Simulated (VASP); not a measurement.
# MgInCu4 (F-43m) in VASP: single point with PBEsol

Aim: the single point of MgInCu4 with PBEsol.

Program: VASP 6.6.1. These are calculated values, not measurements. Logs are shortened: lines on timing, memory, paths and dates and some standing lists are left out, and cuts for length are marked.

**1. The cell of the first run**

Symmetry: F-43m, No. 216, cubic system. The conventional cell has a = 7.059 Å, b = 7.059 Å, c = 7.059 Å, α = 90.00°, β = 90.00°, γ = 90.00°. Within 3.9 Å of Mg (site symmetry -43m) lie 12 Cu at 2.93 Å and 4 In at 3.06 Å. In (site symmetry -43m) has 12 Cu at 2.93 Å and 4 Mg at 3.06 Å within 3.9 Å. Within 3.3 Å of Cu (site symmetry 3m) lie 6 Cu at 2.50 Å and 3 Mg at 2.93 Å and 3 In at 2.93 Å.

**2. Single point, PBEsol**

INCAR reads:

```
SYSTEM = MgInCu4
PREC = Accurate
ENCUT = 520
EDIFF = 1E-6
ISMEAR = 0
SIGMA = 0.1
LREAL = .FALSE.
LASPH = .TRUE.
NELM = 100
ALGO = Normal
ISIF = 2
LWAVE = .FALSE.
LCHARG = .FALSE.
GGA = PS
NBANDS = 38
```

KPOINTS reads:

```
regular mesh
0
G
  5 5 5
  0 0 0
```

POSCAR reads:

```
MgInCu4
1.0
    4.9914670000      0.0000000000      0.0000000000
    2.4957335000      4.3227372242      0.0000000000
    2.4957335000      1.4409124081      4.0755157393
Mg In Cu
1 1 4
Direct
    0.0000000000      0.0000000000      0.0000000000
    0.2500000000      0.2500000000      0.2500000000
    0.6250000000      0.6250000000      0.6250000000
    0.1250000000      0.6250000000      0.6250000000
    0.6250000000      0.6250000000      0.1250000000
    0.6250000000      0.1250000000      0.6250000000
```

Potentials or basis: VASP PAW PBE potentials, release 64 (Mg, In_d, Cu).

Run with:

```console
> cat potpaw_PBE.64/Mg/POTCAR potpaw_PBE.64/In_d/POTCAR potpaw_PBE.64/Cu/POTCAR > POTCAR
> mpirun -np 1 vasp_std > vasp.out
```

OUTCAR:

```text
SYSTEM = MgInCu4
   PREC = Accurate
   ENCUT = 520
   EDIFF = 1E-6
   ISMEAR = 0
   LREAL = .FALSE.
   LASPH = .TRUE.
   NELM = 100
   ISIF = 2
   GGA = PS

 ion  position               nearest neighbor table
   1  0.000  0.000  0.000-   3 2.93   4 2.93   6 2.93   6 2.93   5 2.93   5 2.93   3 2.93   4 2.93
                             6 2.93   3 2.93   4 2.93   5 2.93   2 3.06   2 3.06   2 3.06   2 3.06
   2  0.250  0.250  0.250-   3 2.93   4 2.93   6 2.93   6 2.93   5 2.93   5 2.93   3 2.93   4 2.93
                             6 2.93   4 2.93   3 2.93   5 2.93   1 3.06   1 3.06   1 3.06   1 3.06
   3  0.625  0.625  0.625-   4 2.50   4 2.50   5 2.50   5 2.50   6 2.50   6 2.50   1 2.93   2 2.93
                             2 2.93   1 2.93   1 2.93   2 2.93
   4  0.125  0.625  0.625-   3 2.50   3 2.50   5 2.50   5 2.50   6 2.50   6 2.50   1 2.93   2 2.93
                             2 2.93   1 2.93   1 2.93   2 2.93
   5  0.625  0.625  0.125-   6 2.50   6 2.50   4 2.50   3 2.50   3 2.50   4 2.50   2 2.93   1 2.93
                             1 2.93   2 2.93   1 2.93   2 2.93
   6  0.625  0.125  0.625-   5 2.50   5 2.50   3 2.50   4 2.50   3 2.50   4 2.50   2 2.93   1 2.93
                             1 2.93   2 2.93   2 2.93   1 2.93

  LATTYP: Found a face centered cubic cell.
 ALAT       =     7.0590003276

  Lattice vectors:

 A1 = (   4.9914670000,   0.0000000000,   0.0000000000)
 A2 = (   2.4957335000,   4.3227372242,   0.0000000000)
 A3 = (   2.4957335000,   1.4409124081,   4.0755157393)

Analysis of symmetry for initial positions (statically):
=====================================================================
 Subroutine PRICEL returns:
 Original cell was already a primitive cell.

 Routine SETGRP: Setting up the symmetry group for a
 face centered cubic supercell.

 Subroutine GETGRP returns: Found 24 space group operations
 (whereof 24 operations were pure point group operations)
 out of a pool of 48 trial point group operations.

The static configuration has the point symmetry T_d .

Analysis of symmetry for dynamics (positions and initial velocities):
=====================================================================
 Subroutine PRICEL returns:
 Original cell was already a primitive cell.

 Routine SETGRP: Setting up the symmetry group for a
 face centered cubic supercell.

 Subroutine GETGRP returns: Found 24 space group operations
 (whereof 24 operations were pure point group operations)
 out of a pool of 48 trial point group operations.

The dynamic configuration has the point symmetry T_d .

 Subroutine INISYM returns: Found 24 space group operations
 (whereof 24 operations are pure point group operations),
 and found     1 'primitive' translations

----------------------------------------------------------------------------------------

                                     Primitive cell

  volume of cell :      87.9366

  direct lattice vectors                    reciprocal lattice vectors
     4.991467000  0.000000000  0.000000000     0.200341903 -0.115667452 -0.081789240
     2.495733500  4.322737224  0.000000000     0.000000000  0.231334904 -0.081789240
     2.495733500  1.440912408  4.075515739     0.000000000  0.000000000  0.245367719

  length of vectors
     4.991467000  4.991467000  4.991467000     0.245367719  0.245367719  0.245367719

  position of ions in fractional coordinates (direct lattice)
     0.000000000  0.000000000  0.000000000
     0.250000000  0.250000000  0.250000000
     0.625000000  0.625000000  0.625000000
     0.125000000  0.625000000  0.625000000
     0.625000000  0.625000000  0.125000000
     0.625000000  0.125000000  0.625000000

  ion indices of the primitive-cell ions
   primitive index   ion index
                 1           1
                 2           2
                 3           3
                 4           4
                 5           5
                 6           6

----------------------------------------------------------------------------------------

 KPOINTS: regular mesh

Automatic generation of k-mesh.
 Grid dimensions read from file:
 generate k-points for:    5    5    5

 Generating k-lattice:

  Cartesian coordinates                     Fractional coordinates (reciprocal lattice)
     0.040068381 -0.023133490 -0.016357848     0.200000000  0.000000000  0.000000000
     0.000000000  0.046266981 -0.016357848     0.000000000  0.200000000 -0.000000000
     0.000000000  0.000000000  0.049073544     0.000000000  0.000000000  0.200000000

  Length of vectors
     0.049073544  0.049073544  0.049073544

  Shift w.r.t. Gamma in fractional coordinates (k-lattice)
     0.000000000  0.000000000  0.000000000

 Subroutine IBZKPT returns following result:
 ===========================================

 Found     10 irreducible k-points:

 Following reciprocal coordinates:
            Coordinates               Weight
  0.000000  0.000000  0.000000      1.000000
  0.200000 -0.000000 -0.000000      8.000000
  0.400000 -0.000000 -0.000000      8.000000
  0.200000  0.200000 -0.000000      6.000000
  0.400000  0.200000 -0.000000     24.000000
 -0.400000  0.200000  0.000000     24.000000
 -0.200000  0.200000  0.000000     12.000000
  0.400000  0.400000 -0.000000      6.000000
 -0.400000  0.400000  0.000000     12.000000
 -0.400000  0.400000  0.200000     24.000000
   k-points           NKPTS =     10   k-points in BZ     NKDIM =     10   number of bands    NBANDS=     38
   number of dos      NEDOS =    301   number of ions     NIONS =      6
   total plane-waves  NPLWV =  64000
   dimension x,y,z NGX =    40 NGY =   40 NGZ =   40
   dimension x,y,z NGXF=    80 NGYF=   80 NGZF=   80
   ions per type =               1   1   4
   NGX,Y,Z   is equivalent  to a cutoff of  13.32, 13.32, 13.32 a.u.
   NGXF,Y,Z  is equivalent  to a cutoff of  26.64, 26.64, 26.64 a.u.
 SYSTEM =  MgInCu4
   PREC   = accura    normal or accurate (medium, high low for compatibility)
   ISTART =      0    job   : 0-new  1-cont  2-samecut
   ICHARG =      2    charge: 1-file 2-atom 10-const
   ISPIN  =      1    spin polarized calculation?
   LNONCOLLINEAR =      F non collinear calculations
   LSORBIT =      F    spin-orbit coupling
   LASPH  =      T    aspherical Exc in radial PAW
   ENCUT  =  520.0 eV  38.22 Ry    6.18 a.u.   9.28  9.28  9.28*2*pi/ulx,y,z
   NELM   =    100;   NELMIN=  2; NELMDL= -5     # of ELM steps
   EDIFF  = 0.1E-05   stopping-criterion for ELM
   LREAL  =      F    real-space projection
   EDIFFG = 0.1E-04   stopping-criterion for IOM
   NSW    =      0    number of steps for IOM
   IBRION =     -1    ionic relax: 0-MD 1-quasi-New 2-CG
   NFREE  =      0    steps in history (QN), initial steepest desc. (CG)
   ISIF   =      2    stress and relaxation
   ISYM   =      2    0-nonsym 1-usesym 2-fastsym
   POTIM  = 0.5000    time-step for ionic-motion
   TEBEG  =    0.0;   TEEND  =   0.0 temperature during run
   PSTRESS=    0.0 pullay stress
   NELECT =      59.0000    total number of electrons
   NUPDOWN=      -1.0000    fix difference up-down
   EMIN   =  10.00;   EMAX   =-10.00  energy-range for DOS
   EFERMI =   0.00;   METHOD = LEGACY
   ISMEAR =     0;   SIGMA  =   0.10  broadening in eV -4-tet -1-fermi 0-gaus
   EFERMI_NEDOS =   21; number of points for ismear=-14 and -15
   IALGO  =     38    algorithm
   IMIX   =      4    mixing-type and parameters
     AMIX     =   0.40;   BMIX     =  1.00
     AMIX_MAG =   1.60;   BMIX_MAG =  1.00
  volume/ion in A,a.u.               =      14.66        98.90
  Fermi-wavevector in a.u.,A,eV,Ry     =   1.433185  2.708327 27.946634  2.054020
  Thomas-Fermi vector in A             =   2.552731
   LORBIT       =      0    0 simple, 1 ext, 2 COOP (PROOUT), +10 PAW based schemes
   GGA     = PS    functional components
   LHFCALC =     F    Hartree Fock is set to
   AEXX    =    0.0000 exact exchange contribution
   IVDW    =     0    specifies the selected vdW correction
   LEPSILON=     F    determine dielectric tensor
   LRPA    =     F    only Hartree local field effects (RPA)
 non-spin polarized calculation
 Gauss-broadening in eV      SIGMA  =   0.10
  energy-cutoff  :      520.00
  volume of cell :       87.94
 maximum number of plane-waves:      2421
 NGX is ok and might be reduce to    40
   NGX = 19   NGY = 19   NGZ = 19

 number of electron      59.0000021 magnetization

 Free energy of the ion-electron system (eV)
  ---------------------------------------------------
  ext. energy  EPLUGINS =         0.00000000
  ---------------------------------------------------
  free energy    TOTEN  =       -22.67166362 eV

  energy without entropy =      -22.65912439  energy(sigma->0) =      -22.66539400

 E-fermi :   6.8436     XC(G=0): -11.7208

 val. band max:        6.8288578745   @ k =   0.4000  -0.0000  -0.0000
 cond. band min:       6.9259665452   @ k =   0.2000  -0.0000  -0.0000
 fundamental gap:      0.0971086707
 Fermi energy:         6.8435983417

 k-point     1 :       0.0000    0.0000    0.0000
  band No.  band energies     occupation
      1      -7.3449      2.00000
      2      -7.3449      2.00000
      3      -7.3449      2.00000
      4      -7.3301      2.00000
      5      -7.3301      2.00000
      6      -2.4219      2.00000
[... 30 lines left out ...]
     37      11.7921      0.00000
     38      12.5619      0.00000

 k-point     2 :       0.2000   -0.0000   -0.0000
  band No.  band energies     occupation
      1      -7.3457      2.00000
      2      -7.3424      2.00000
      3      -7.3424      2.00000
      4      -7.3306      2.00000
      5      -7.3306      2.00000
      6      -2.0496      2.00000
[... 30 lines left out ...]
     37      12.7094      0.00000
     38      14.2032      0.00000

 k-point     3 :       0.4000   -0.0000   -0.0000
  band No.  band energies     occupation
      1      -7.3474      2.00000
      2      -7.3423      2.00000
      3      -7.3423      2.00000
      4      -7.3275      2.00000
      5      -7.3275      2.00000
      6      -0.9871      2.00000
[... 30 lines left out ...]
     37      15.2220      0.00000
     38      15.2370      0.00000

 k-point     4 :       0.2000    0.2000   -0.0000
  band No.  band energies     occupation
      1      -7.3489      2.00000
      2      -7.3390      2.00000
      3      -7.3390      2.00000
      4      -7.3356      2.00000
      5      -7.3283      2.00000
      6      -1.9262      2.00000
[... 30 lines left out ...]
     37      12.6380      0.00000
     38      12.9139      0.00000

 k-point     5 :       0.4000    0.2000   -0.0000
  band No.  band energies     occupation
      1      -7.3491      2.00000
      2      -7.3409      2.00000
      3      -7.3364      2.00000
      4      -7.3339      2.00000
      5      -7.3264      2.00000
      6      -1.0903      2.00000
[... 30 lines left out ...]
     37      14.7326      0.00000
     38      14.9730      0.00000

 k-point     6 :      -0.4000    0.2000    0.0000
  band No.  band energies     occupation
      1      -7.3461      2.00000
      2      -7.3418      2.00000
      3      -7.3374      2.00000
      4      -7.3316      2.00000
      5      -7.3283      2.00000
      6      -0.2927      2.00000
[... 30 lines left out ...]
     37      15.5612      0.00000
     38      15.9917      0.00000

 k-point     7 :      -0.2000    0.2000    0.0000
  band No.  band energies     occupation
      1      -7.3452      2.00000
      2      -7.3421      2.00000
      3      -7.3386      2.00000
      4      -7.3334      2.00000
      5      -7.3289      2.00000
      6      -1.4427      2.00000
[... 30 lines left out ...]
     37      13.9751      0.00000
     38      14.2523      0.00000

 k-point     8 :       0.4000    0.4000   -0.0000
  band No.  band energies     occupation
      1      -7.3544      2.00000
      2      -7.3471      2.00000
      3      -7.3288      2.00000
      4      -7.3288      2.00000
      5      -7.3255      2.00000
      6      -0.5305      2.00000
[... 30 lines left out ...]
     37      14.9273      0.00000
     38      14.9274      0.00000

 k-point     9 :      -0.4000    0.4000    0.0000
  band No.  band energies     occupation
      1      -7.3513      2.00000
      2      -7.3451      2.00000
      3      -7.3312      2.00000
      4      -7.3283      2.00000
      5      -7.3278      2.00000
      6       0.2262      2.00000
[... 30 lines left out ...]
     37      15.2051      0.00000
     38      16.5326      0.00000

 k-point    10 :      -0.4000    0.4000    0.2000
  band No.  band energies     occupation
      1      -7.3458      2.00000
      2      -7.3433      2.00000
      3      -7.3371      2.00000
      4      -7.3295      2.00000
      5      -7.3287      2.00000
      6      -0.1373      2.00000
[... 30 lines left out ...]
     37      14.1828      0.00000
     38      15.9716      0.00000

------------------------ aborting loop because EDIFF is reached ----------------------------------------

  FORCE on cell =-STRESS in cart. coord.  units (eV):
  Direction    XX          YY          ZZ          XY          YZ          ZX
  --------------------------------------------------------------------------------------
  -------------------------------------------------------------------------------------
  Total       -2.1992593     -2.1992593     -2.1992593     -0.0000000     -0.0000000     -0.0000000
  in kB      -40.0698204    -40.0698204    -40.0698204     -0.0000000     -0.0000000     -0.0000000
  external PRESSURE =     -40.0698204 kB  Pullay stress =       0.0000000 kB

 VOLUME and BASIS-vectors are now :
 -----------------------------------------------------------------------------
  energy-cutoff  :      520.00
  volume of cell :       87.94
      direct lattice vectors                 reciprocal lattice vectors
     4.991467000  0.000000000  0.000000000     0.200341903 -0.115667452 -0.081789240
     2.495733500  4.322737224  0.000000000     0.000000000  0.231334904 -0.081789240
     2.495733500  1.440912408  4.075515739     0.000000000  0.000000000  0.245367719

 POSITION                                       TOTAL-FORCE (eV/Angst)
 -----------------------------------------------------------------------------------
      0.00000      0.00000      0.00000         0.000000      0.000000      0.000000
      2.49573      1.44091      1.01888         0.000000      0.000000      0.000000
      6.23933      3.60228      2.54720         0.047613      0.027489      0.019438
      3.74360      3.60228      2.54720        -0.047613      0.027489      0.019438
      4.99147      2.88182      0.50944         0.000000     -0.000000     -0.058313
      4.99147      1.44091      2.54720         0.000000     -0.054978      0.019438
 -----------------------------------------------------------------------------------
    total drift:                               -0.000000     -0.000000      0.000000

  FREE ENERGIE OF THE ION-ELECTRON SYSTEM (eV)
  ---------------------------------------------------
  free  energy   TOTEN  =       -22.6716636201 eV

  energy  without entropy=      -22.6591243883  energy(sigma->0) =      -22.66539400
```

It took 65 s on 1 thread of AMD EPYC 7R43 (Zen 3), shared host; peak memory 0.21 GiB.

Results:

| Quantity | Value |
| --- | --- |
| Free energy | -22.6717 eV |
| Pressure | -4.0 GPa |
| Band gap on the k mesh | zero (an odd number of electrons rules out a gap without spin polarisation) |

Caveat: the cell stands under tension; the PAW data sets were made with another functional, which shifts forces and pressure a little; spin-orbit coupling is left out, which moves the levels of the heavy elements.
